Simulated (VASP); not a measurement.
Input of a VASP 6.6.1 run:

Contents of INCAR:

```
SYSTEM = ScZn
  ALGO = Normal
  EDIFF = 1E-8
  ENCUT = 520
  GGA = PS
  ISIF = 2
  ISMEAR = -1
  LASPH = .True.
  LCHARG = .False.
  LEFG = .True.
  LREAL = .False.
  LWAVE = .False.
  NBANDS = 18
  NELM = 100
  PREC = Accurate
  SIGMA = 0.03
```

Contents of KPOINTS:

```
k-points
0
Gamma
  10 10 10
  0 0 0
```

POSCAR

```
ScZn
1.0
    3.3275161011      0.0000000000      0.0000000000
    0.0000000000      3.3275161011      0.0000000000
    0.0000000000      0.0000000000      3.3275161011
Sc Zn
1 1
Direct
    0.0000000000      0.0000000000      0.0000000000
    0.5000000000      0.5000000000      0.5000000000
```

Potentials or basis: VASP PAW PBE potentials, release 64 (Sc_sv, Zn).

Command:

```sh
$ cat potpaw_PBE.64/Sc_sv/POTCAR potpaw_PBE.64/Zn/POTCAR > POTCAR
$ mpirun -np 1 vasp_std > vasp.out
```

Estimate the pressure.

-1.7 GPa.

Estimate the band gap on the k mesh.

zero (an odd number of electrons rules out a gap without spin polarisation).

Caveat: the PAW data sets were made with another functional, which shifts forces and pressure a little.

Run time: the VASP run behind this (2 atoms in its input) took 63 s of wall time on one MPI rank of Intel Xeon 8259CL. The host was shared with other jobs, which can slow a run.
